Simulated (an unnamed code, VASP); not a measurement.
## TiO2 (Rutile): VASP beside the unnamed code

Wanted: the spread between two codes on one cell, functional and k mesh. The cell is taken from a series of runs on this material, whose earlier steps may have relaxed, scaled, displaced or heated it; both programs get it as it stands.

Method: plane waves, with VASP 6.6.1 beside it; PBEsol, in the unnamed code.

## 1. Set-up

The structure is tetragonal, space group P4_2/mnm (No. 136). The conventional cell has a = 4.592 Å, b = 4.592 Å, c = 2.957 Å, α = 90.00°, β = 90.00°, γ = 90.00°. Nearest to Ti lie 6 O at 1.95 to 1.98 Å. Nearest to O lie 3 Ti at 1.95 to 1.98 Å. Farther neighbours and most contacts between anions are not listed.

Structure file:

```xyz
6
Lattice="4.5922 0.0000 0.0000 0.0000 4.5922 0.0000 0.0000 0.0000 2.9574" Properties=species:S:1:pos:R:3 pbc="T T T"
Ti    0.0000    0.0000    0.0000
Ti    2.2961    2.2961    1.4787
O     1.4004    1.4004    0.0000
O     0.8957    3.6965    1.4787
O     3.1918    3.1918    0.0000
O     3.6965    0.8957    1.4787
```

## 2. VASP: dielectric response, PBEsol

The response to a field tests empty states and converges slowly with the mesh.

Lines of VASP's logs that name or quote its potential files are left out.

INCAR reads:

```
SYSTEM = TiO2
PREC = Accurate
ENCUT = 520
EDIFF = 1E-08
NELM = 120
ISMEAR = 0
SIGMA = 0.01
LREAL = .FALSE.
ALGO = Normal
GGA = PS
NBANDS = 30
LASPH = .TRUE.
LORBIT = 11
LWAVE = .FALSE.
LCHARG = .FALSE.
ISIF = 2
LEPSILON = .TRUE.
GGA_COMPAT = .FALSE.
EFERMI = MIDGAP
KPAR = 2
```

POSCAR reads:

```
TiO2
1.0
    4.5922000000      0.0000000000      0.0000000000
    0.0000000000      4.5922000000      0.0000000000
    0.0000000000      0.0000000000      2.9574000000
Ti O
2 4
Direct
    0.0000000000      0.0000000000      0.0000000000
    0.5000000000      0.5000000000      0.5000000000
    0.3049600000      0.3049600000      0.0000000000
    0.1950400000      0.8049600000      0.5000000000
    0.6950400000      0.6950400000      0.0000000000
    0.8049600000      0.1950400000      0.5000000000
```

KPOINTS reads:

```
Automatic mesh
0
Gamma
7 7 10
0 0 0
```

Potentials, in the order of the species: Ti_sv and O (PBE family, release 64).

Command:

```console
$ mpirun -np 2 vasp_std
```

Numbers of over 12 decimals in the logs are rounded to 6 here.

The log of the run:

```text
[banner, memory and clock lines left out]
running    2 mpi-ranks, on    1 nodes
 distrk:  each k-point on    1 cores,    2 groups
 distr:  one band on    1 cores,    1 groups

 POSCAR found type information on POSCAR TiO
 POSCAR found :  2 types and       6 ions
|                                                                             |
|               ----> ADVICE to this user running VASP <----                  |
|                                                                             |
|     You enforced a specific xc type in the INCAR file but a different       |
|     [... a line on the potential file left out ...]
|     I HOPE YOU KNOW WHAT YOU ARE DOING!                                     |
|                                                                             |

 LDA part: xc-table for (Slater+PW92), standard interpolation
 POSCAR, INCAR and KPOINTS ok, starting setup
 FFT: planning ... GRIDC
 FFT: planning ... GRID_SOFT
 FFT: planning ... GRID
 WAVECAR not read
 entering main loop
       N       E                     dE             d eps       ncg     rms          rms(c)
DAV:   1     0.660387484037E+03    0.66039E+03   -0.24760E+04  3608   0.189E+03
DAV:   2     0.369390828883E+02   -0.62345E+03   -0.59258E+03  3870   0.552E+02
DAV:   3    -0.677914572672E+02   -0.10473E+03   -0.10270E+03  5440   0.203E+02
DAV:   4    -0.724634227060E+02   -0.46720E+01   -0.46659E+01  4890   0.434E+01
DAV:   5    -0.726632428091E+02   -0.19982E+00   -0.19975E+00  4924   0.758E+00    0.313E+01
DAV:   6    -0.566280869625E+02    0.16035E+02   -0.95852E+01  4464   0.961E+01    0.116E+01
DAV:   7    -0.563304881470E+02    0.29760E+00   -0.14196E+01  4346   0.313E+01    0.828E+00
DAV:   8    -0.563133321975E+02    0.17156E-01   -0.39449E+00  4262   0.198E+01    0.452E+00
DAV:   9    -0.560904550235E+02    0.22288E+00   -0.13808E+00  4244   0.113E+01    0.109E+00
DAV:  10    -0.561010502778E+02   -0.10595E-01   -0.11202E-01  4530   0.259E+00    0.510E-01
DAV:  11    -0.560969196293E+02    0.41306E-02   -0.17651E-02  4122   0.101E+00    0.733E-02
DAV:  12    -0.560971155644E+02   -0.19594E-03   -0.13401E-03  3964   0.394E-01    0.152E-01
DAV:  13    -0.560969083439E+02    0.20722E-03   -0.67574E-04  4362   0.255E-01    0.293E-02
DAV:  14    -0.560969075138E+02    0.83017E-06   -0.43173E-05  4756   0.572E-02    0.929E-03
DAV:  15    -0.560969084088E+02   -0.89507E-06   -0.43199E-06  4848   0.138E-02    0.307E-03
DAV:  16    -0.560969083692E+02    0.39596E-07   -0.59881E-07  4618   0.488E-03    0.180E-03
DAV:  17    -0.560969083591E+02    0.10146E-07   -0.71804E-08  4120   0.277E-03    0.603E-04
DAV:  18    -0.560969083660E+02   -0.69313E-08   -0.27924E-08  2868   0.113E-03
   1 F= -.56096908E+02 E0= -.56096908E+02  d E =0.000000E+00
 Linear response reoptimize wavefunctions to high precision
DAV:   1    -0.560969083645E+02    0.15507E-08   -0.17068E-09  1950   0.388E-04
DAV:   2    -0.560969083646E+02   -0.90949E-10   -0.36172E-10  1908   0.162E-04
 Linear response G [H, r] |phi>, progress :
  Direction:   1
       N       E                     dE             d eps       ncg     rms
RMM:   1    -0.224446929315E+03   -0.22445E+03   -0.45668E+03  4063   0.109E+03
RMM:   2    -0.181443595659E+03    0.43003E+02   -0.20004E+02  6522   0.915E+01
RMM:   3    -0.188537169162E+03   -0.70936E+01   -0.48520E+01  8638   0.303E+01
RMM:   4    -0.189609874658E+03   -0.10727E+01   -0.10570E+01  9367   0.136E+01
RMM:   5    -0.189886502651E+03   -0.27663E+00   -0.25022E+00  9528   0.655E+00
RMM:   6    -0.189987833238E+03   -0.10133E+00   -0.80526E-01  9469   0.343E+00
RMM:   7    -0.190015496028E+03   -0.27663E-01   -0.26968E-01  9521   0.185E+00
RMM:   8    -0.190025594518E+03   -0.10098E-01   -0.12618E-01  9622   0.112E+00
RMM:   9    -0.190028974234E+03   -0.33797E-02   -0.52327E-02  9632   0.683E-01
RMM:  10    -0.190030591870E+03   -0.16176E-02   -0.20345E-02  9631   0.450E-01
RMM:  11    -0.190031572429E+03   -0.98056E-03   -0.18483E-02  9566   0.301E-01
RMM:  12    -0.190032187947E+03   -0.61552E-03   -0.80937E-03  9502   0.210E-01
RMM:  13    -0.190032489622E+03   -0.30168E-03   -0.94123E-03  9443   0.150E-01
RMM:  14    -0.190032708847E+03   -0.21923E-03   -0.31291E-03  9290   0.110E-01
RMM:  15    -0.190032820125E+03   -0.11128E-03   -0.50852E-03  9107   0.817E-02
RMM:  16    -0.190032909044E+03   -0.88919E-04   -0.15885E-03  9042   0.620E-02
RMM:  17    -0.190032957648E+03   -0.48603E-04   -0.29001E-03  8935   0.473E-02
RMM:  18    -0.190032995155E+03   -0.37507E-04   -0.44724E-04  8833   0.368E-02
RMM:  19    -0.190033016724E+03   -0.21569E-04   -0.14565E-03  8728   0.288E-02
RMM:  20    -0.190033033666E+03   -0.16942E-04   -0.17083E-04  8551   0.228E-02
RMM:  21    -0.190033043568E+03   -0.99020E-05   -0.71524E-04  8365   0.182E-02
RMM:  22    -0.190033050842E+03   -0.72744E-05   -0.13030E-04  8207   0.149E-02
[...]
RMM:  11    -0.110958729726E+01   -0.41974E-06    0.31463E-06  8583   0.401E-03
RMM:  12    -0.110958747871E+01   -0.18146E-06    0.48906E-06  8416   0.229E-03
RMM:  13    -0.110958753945E+01   -0.60739E-07    0.29971E-06  8125   0.134E-03
RMM:  14    -0.110958757820E+01   -0.38745E-07    0.26982E-06  7737   0.781E-04
RMM:  15    -0.110958758476E+01   -0.65584E-08    0.17186E-06  7141   0.472E-04
[...]
Linear response to external field, progress :
  Direction:   1
       N       E                     dE             d eps       ncg     rms          rms(c)
RMM:   1    -0.103332503892E+01   -0.10333E+01   -0.38514E+00  9263   0.128E+01
RMM:   2    -0.114338720839E+01   -0.11006E+00   -0.15846E-01 11282   0.253E+00    0.149E+00
RMM:   3    -0.112512950450E+01    0.18258E-01   -0.20722E-01 11765   0.248E+00    0.897E-01
RMM:   4    -0.113066860660E+01   -0.55391E-02   -0.42614E-02 12231   0.124E+00    0.480E-01
RMM:   5    -0.115443803555E+01   -0.23769E-01   -0.18913E-02 12441   0.840E-01    0.133E-01
RMM:   6    -0.116028676728E+01   -0.58487E-02   -0.79466E-03 13129   0.445E-01    0.705E-02
RMM:   7    -0.116184443489E+01   -0.15577E-02   -0.22679E-03 13001   0.239E-01    0.231E-02
RMM:   8    -0.116238437736E+01   -0.53994E-03   -0.82582E-04 13315   0.127E-01    0.160E-02
RMM:   9    -0.116247088215E+01   -0.86505E-04   -0.28257E-04 13890   0.679E-02    0.493E-03
RMM:  10    -0.116258145530E+01   -0.11057E-03   -0.13067E-04 14208   0.344E-02    0.420E-03
RMM:  11    -0.116271856939E+01   -0.13711E-03   -0.50269E-05 12699   0.194E-02    0.355E-03
RMM:  12    -0.116259548764E+01    0.12308E-03   -0.33919E-05 13426   0.130E-02    0.142E-03
RMM:  13    -0.116259958566E+01   -0.40980E-05   -0.70875E-06 14723   0.666E-03    0.121E-03
RMM:  14    -0.116261926314E+01   -0.19677E-04   -0.18086E-05 13884   0.364E-03    0.346E-04
RMM:  15    -0.116261819617E+01    0.10670E-05   -0.48807E-06 14917   0.191E-03    0.356E-04
RMM:  16    -0.116262316942E+01   -0.49732E-05   -0.38305E-06 13496   0.111E-03    0.121E-04
RMM:  17    -0.116262633007E+01   -0.31607E-05   -0.24186E-06 13911   0.678E-04    0.387E-05
RMM:  18    -0.116262554848E+01    0.78159E-06   -0.17526E-06 14241   0.382E-04    0.304E-05
RMM:  19    -0.116262557206E+01   -0.23576E-07   -0.68417E-07 12888   0.220E-04    0.276E-05
RMM:  20    -0.116262622966E+01   -0.65760E-06   -0.79290E-07 10892   0.143E-04    0.124E-05
RMM:  21    -0.116262616562E+01    0.64045E-07   -0.42012E-07  8913   0.102E-04    0.769E-06
 change of polarisation eV/A/(eV/A) component  1 :     2.232    -0.111    -0.269
 dielectric tensor                  component  1 :     7.477    -0.322    -0.779
 Linear response to external field, progress :
  Direction:   2
       N       E                     dE             d eps       ncg     rms          rms(c)
RMM:   1    -0.103332436919E+01   -0.10333E+01   -0.38514E+00  9263   0.128E+01
RMM:   2    -0.114338666331E+01   -0.11006E+00   -0.15846E-01 11282   0.253E+00    0.149E+00
RMM:   3    -0.112513234672E+01    0.18254E-01   -0.20728E-01 11765   0.248E+00    0.898E-01
RMM:   4    -0.113066698831E+01   -0.55346E-02   -0.42610E-02 12229   0.124E+00    0.480E-01
RMM:   5    -0.115443727625E+01   -0.23770E-01   -0.18911E-02 12441   0.840E-01    0.133E-01
RMM:   6    -0.116028610627E+01   -0.58488E-02   -0.79434E-03 13125   0.445E-01    0.705E-02
RMM:   7    -0.116184483631E+01   -0.15587E-02   -0.22758E-03 13003   0.239E-01    0.231E-02
RMM:   8    -0.116238541159E+01   -0.54058E-03   -0.80534E-04 13312   0.127E-01    0.162E-02
RMM:   9    -0.116247084620E+01   -0.85435E-04   -0.28098E-04 13839   0.684E-02    0.490E-03
RMM:  10    -0.116259613610E+01   -0.12529E-03   -0.10327E-04 14136   0.349E-02    0.397E-03
RMM:  11    -0.116269390905E+01   -0.97773E-04   -0.44706E-05 12609   0.199E-02    0.329E-03
RMM:  12    -0.116259743166E+01    0.96477E-04   -0.88046E-06 13905   0.126E-02    0.131E-03
RMM:  13    -0.116260050304E+01   -0.30714E-05   -0.85650E-06 14708   0.650E-03    0.124E-03
RMM:  14    -0.116261816563E+01   -0.17663E-04   -0.19247E-06 13781   0.365E-03    0.349E-04
RMM:  15    -0.116261713309E+01    0.10325E-05   -0.39584E-06 14922   0.196E-03    0.432E-04
RMM:  16    -0.116262114013E+01   -0.40070E-05    0.59282E-07 13333   0.114E-03    0.209E-04
RMM:  17    -0.116262613713E+01   -0.49970E-05    0.47439E-07 13229   0.760E-04    0.577E-05
RMM:  18    -0.116262489906E+01    0.12381E-05    0.11279E-07 14173   0.425E-04    0.351E-05
RMM:  19    -0.116262505925E+01   -0.16019E-06    0.15760E-07 13308   0.247E-04    0.245E-05
RMM:  20    -0.116262569164E+01   -0.63239E-06   -0.49581E-07 11946   0.152E-04    0.164E-05
RMM:  21    -0.116262549008E+01    0.20155E-06    0.64782E-08  8854   0.102E-04    0.763E-06
 change of polarisation eV/A/(eV/A) component  2 :    -0.112     2.232    -0.282
 dielectric tensor                  component  2 :    -0.324     7.477    -0.819
 Linear response to external field, progress :
  Direction:   3
       N       E                     dE             d eps       ncg     rms          rms(c)
RMM:   1    -0.124303952195E+01   -0.12430E+01   -0.47327E+00  5963   0.135E+01
RMM:   2    -0.138443322318E+01   -0.14139E+00   -0.17292E-01  6610   0.255E+00    0.144E+00
RMM:   3    -0.138468697977E+01   -0.25376E-03   -0.80111E-02  7113   0.161E+00    0.813E-01
RMM:   4    -0.141671939738E+01   -0.32032E-01   -0.36628E-02  7145   0.128E+00    0.167E-01
RMM:   5    -0.142876313037E+01   -0.12044E-01   -0.15198E-02  7964   0.550E-01    0.550E-02
RMM:   6    -0.143030086299E+01   -0.15377E-02   -0.27047E-03  7943   0.228E-01    0.395E-02
RMM:   7    -0.143135762260E+01   -0.10568E-02   -0.55912E-04  7513   0.113E-01    0.150E-02
RMM:   8    -0.143158761938E+01   -0.23000E-03   -0.18029E-04  8137   0.539E-02    0.454E-03
RMM:   9    -0.143161954951E+01   -0.31930E-04   -0.88479E-05  7928   0.267E-02    0.456E-03
RMM:  10    -0.143167932590E+01   -0.59776E-04   -0.43662E-05  7927   0.136E-02    0.140E-03
RMM:  11    -0.143169250674E+01   -0.13181E-04   -0.27027E-05  8207   0.713E-03    0.626E-04
RMM:  12    -0.143169205947E+01    0.44728E-06   -0.14932E-05  8377   0.364E-03    0.500E-04
RMM:  13    -0.143170402262E+01   -0.11963E-04   -0.96256E-06  7968   0.217E-03    0.173E-04
RMM:  14    -0.143170181133E+01    0.22113E-05   -0.64895E-06  8294   0.120E-03    0.778E-05
RMM:  15    -0.143170305439E+01   -0.12431E-05   -0.35863E-06  8264   0.680E-04    0.246E-05
RMM:  16    -0.143170443942E+01   -0.13850E-05   -0.23513E-06  7537   0.363E-04    0.136E-05
RMM:  17    -0.143170394146E+01    0.49796E-06   -0.12230E-06  6472   0.207E-04    0.181E-05
RMM:  18    -0.143170446357E+01   -0.52212E-06   -0.90424E-07  5833   0.133E-04    0.754E-06
 change of polarisation eV/A/(eV/A) component  3 :    -0.471    -0.082     2.748
 dielectric tensor                  component  3 :    -1.367    -0.237     8.973
 Born effective charges drift removed
```

Hardware: 2 MPI ranks of Intel Xeon Platinum 8488C (Sapphire Rapids), shared host.

OUTCAR, selected parts (step 2):

```text
ion  position               nearest neighbor table
   1  0.000  0.000  0.000-   4 1.95   6 1.95   4 1.95   6 1.95   5 1.98   3 1.98
   2  0.500  0.500  0.500-   3 1.95   5 1.95   3 1.95   5 1.95   4 1.98   6 1.98
   3  0.305  0.305  0.000-   2 1.95   2 1.95   1 1.98
   4  0.195  0.805  0.500-   1 1.95   1 1.95   2 1.98
   5  0.695  0.695  0.000-   2 1.95   2 1.95   1 1.98
   6  0.805  0.195  0.500-   1 1.95   1 1.95   2 1.98

  LATTYP: Found a simple tetragonal cell.
 ALAT       =     4.5922000000
 C/A-ratio  =     0.6440050520

 Subroutine GETGRP returns: Found 16 space group operations
 (whereof  8 operations were pure point group operations)

The static configuration has the point symmetry D_2h.
 The point group associated with its full space group is D_4h.

 Found     60 irreducible k-points:

   k-points           NKPTS =     60   k-points in BZ     NKDIM =     60   number of bands    NBANDS=     30

   dimension x,y,z NGX =    36 NGY =   36 NGZ =   24
   dimension x,y,z NGXF=    72 NGYF=   72 NGZF=   48

   ENCUT  =  520.0 eV  38.22 Ry    6.18 a.u.   8.54  8.54  5.50*2*pi/ulx,y,z

   NELECT =      48.0000    total number of electrons

 k-points in reciprocal lattice and weights: Automatic mesh
   0.00000000  0.00000000  0.00000000       0.002
   0.14285714  0.00000000  0.00000000       0.008
   0.28571429  0.00000000  0.00000000       0.008
   0.42857143  0.00000000  0.00000000       0.008
   0.14285714  0.14285714  0.00000000       0.008
   0.28571429  0.14285714  0.00000000       0.016
   0.42857143  0.14285714  0.00000000       0.016
   0.28571429  0.28571429  0.00000000       0.008
   0.42857143  0.28571429  0.00000000       0.016
[...]
0.42857143  0.28571429  0.50000000       0.016
   0.42857143  0.42857143  0.50000000       0.008

 average (electrostatic) potential at core
       1 -75.9975       2 -75.9975       3 -69.2839       4 -69.2839       5 -69.2839
       6 -69.2839

  Total       -0.1820463     -0.1820463     -0.8531584      0.0000000      0.0000000      0.0000000
  in kB       -4.6767148     -4.6767148    -21.9173772      0.0000000      0.0000000      0.0000000
  external PRESSURE =     -10.4236023 kB  Pullay stress =       0.0000000 kB

  energy-cutoff  :      520.00
  volume of cell :       62.37
      direct lattice vectors                 reciprocal lattice vectors
     4.592200000  0.000000000  0.000000000     0.217760550  0.000000000  0.000000000
     0.000000000  4.592200000  0.000000000     0.000000000  0.217760550  0.000000000
     0.000000000  0.000000000  2.957400000     0.000000000  0.000000000  0.338134848

 POSITION                                       TOTAL-FORCE (eV/Angst)
 -----------------------------------------------------------------------------------
      0.00000      0.00000      0.00000        -0.000000      0.000000     -0.000000
      2.29610      2.29610      1.47870        -0.000000      0.000000     -0.000000
      1.40044      1.40044      0.00000        -0.039267     -0.039267      0.000000
      0.89566      3.69654      1.47870         0.039267     -0.039267     -0.000000
      3.19176      3.19176      0.00000         0.039267      0.039267     -0.000000
      3.69654      0.89566      1.47870        -0.039267      0.039267     -0.000000
 -----------------------------------------------------------------------------------
    total drift:                                0.000000      0.000000     -0.000000

 MACROSCOPIC STATIC DIELECTRIC TENSOR (including local field effects in DFT)
 ------------------------------------------------------
           7.476839    -0.000000     0.000000
          -0.000000     7.476839     0.000000
           0.000000     0.000000     8.972504
 ------------------------------------------------------

 PIEZOELECTRIC TENSOR (including local field effects)  for field in x, y, z        (C/m^2)
          XX          YY          ZZ          XY          YZ          ZX
  --------------------------------------------------------------------------------
  x     0.00000     0.00000     0.00000     0.00000     0.00000     0.00000
  y     0.00000     0.00000     0.00000     0.00000     0.00000     0.00000
  z     0.00000     0.00000     0.00000     0.00000     0.00000     0.00000

 BORN EFFECTIVE CHARGES (including local field effects) (in |e|, cummulative output)
 ---------------------------------------------------------------------------------
 ion    1
    1     6.28935     1.01561     0.00000
    2     1.01561     6.28935     0.00000
    3     0.00000     0.00000     7.73403
 ion    2
    1     6.28935    -1.01561     0.00000
    2    -1.01561     6.28935     0.00000
    3     0.00000     0.00000     7.73403
 ion    3
    1    -3.14468    -1.79879     0.00000
    2    -1.79879    -3.14468     0.00000
    3     0.00000     0.00000    -3.86701
 ion    4
    1    -3.14468     1.79879     0.00000
    2     1.79879    -3.14468     0.00000
    3     0.00000     0.00000    -3.86701
 ion    5
    1    -3.14468    -1.79879     0.00000
    2    -1.79879    -3.14468     0.00000
    3     0.00000     0.00000    -3.86701
 ion    6
    1    -3.14468     1.79879     0.00000
    2     1.79879    -3.14468     0.00000
    3     0.00000     0.00000    -3.86701
```

This run has no spin polarisation, so a moment on Ti, if there is one, isn't seen. The dielectric response converges more slowly with the mesh than energies do, so tensor and charges may still move on a finer one.

(Continued in part 2 of 2.)

[Lines on the potential files, build, host, timing and source positions are cut from VASP's logs without a mark.]

[Logs are printed without paths, hosts, clocks, repeated set-up lines and the standing remarks that a program may print on its own settings, such as how far it seeks lower states.]

[Hosts, paths, dates, database ids (printed as entryN), source tags and the programs' standing remarks are cut or masked in the printed files.]

[VASP runs that did not converge can be left out without a line of their own.]
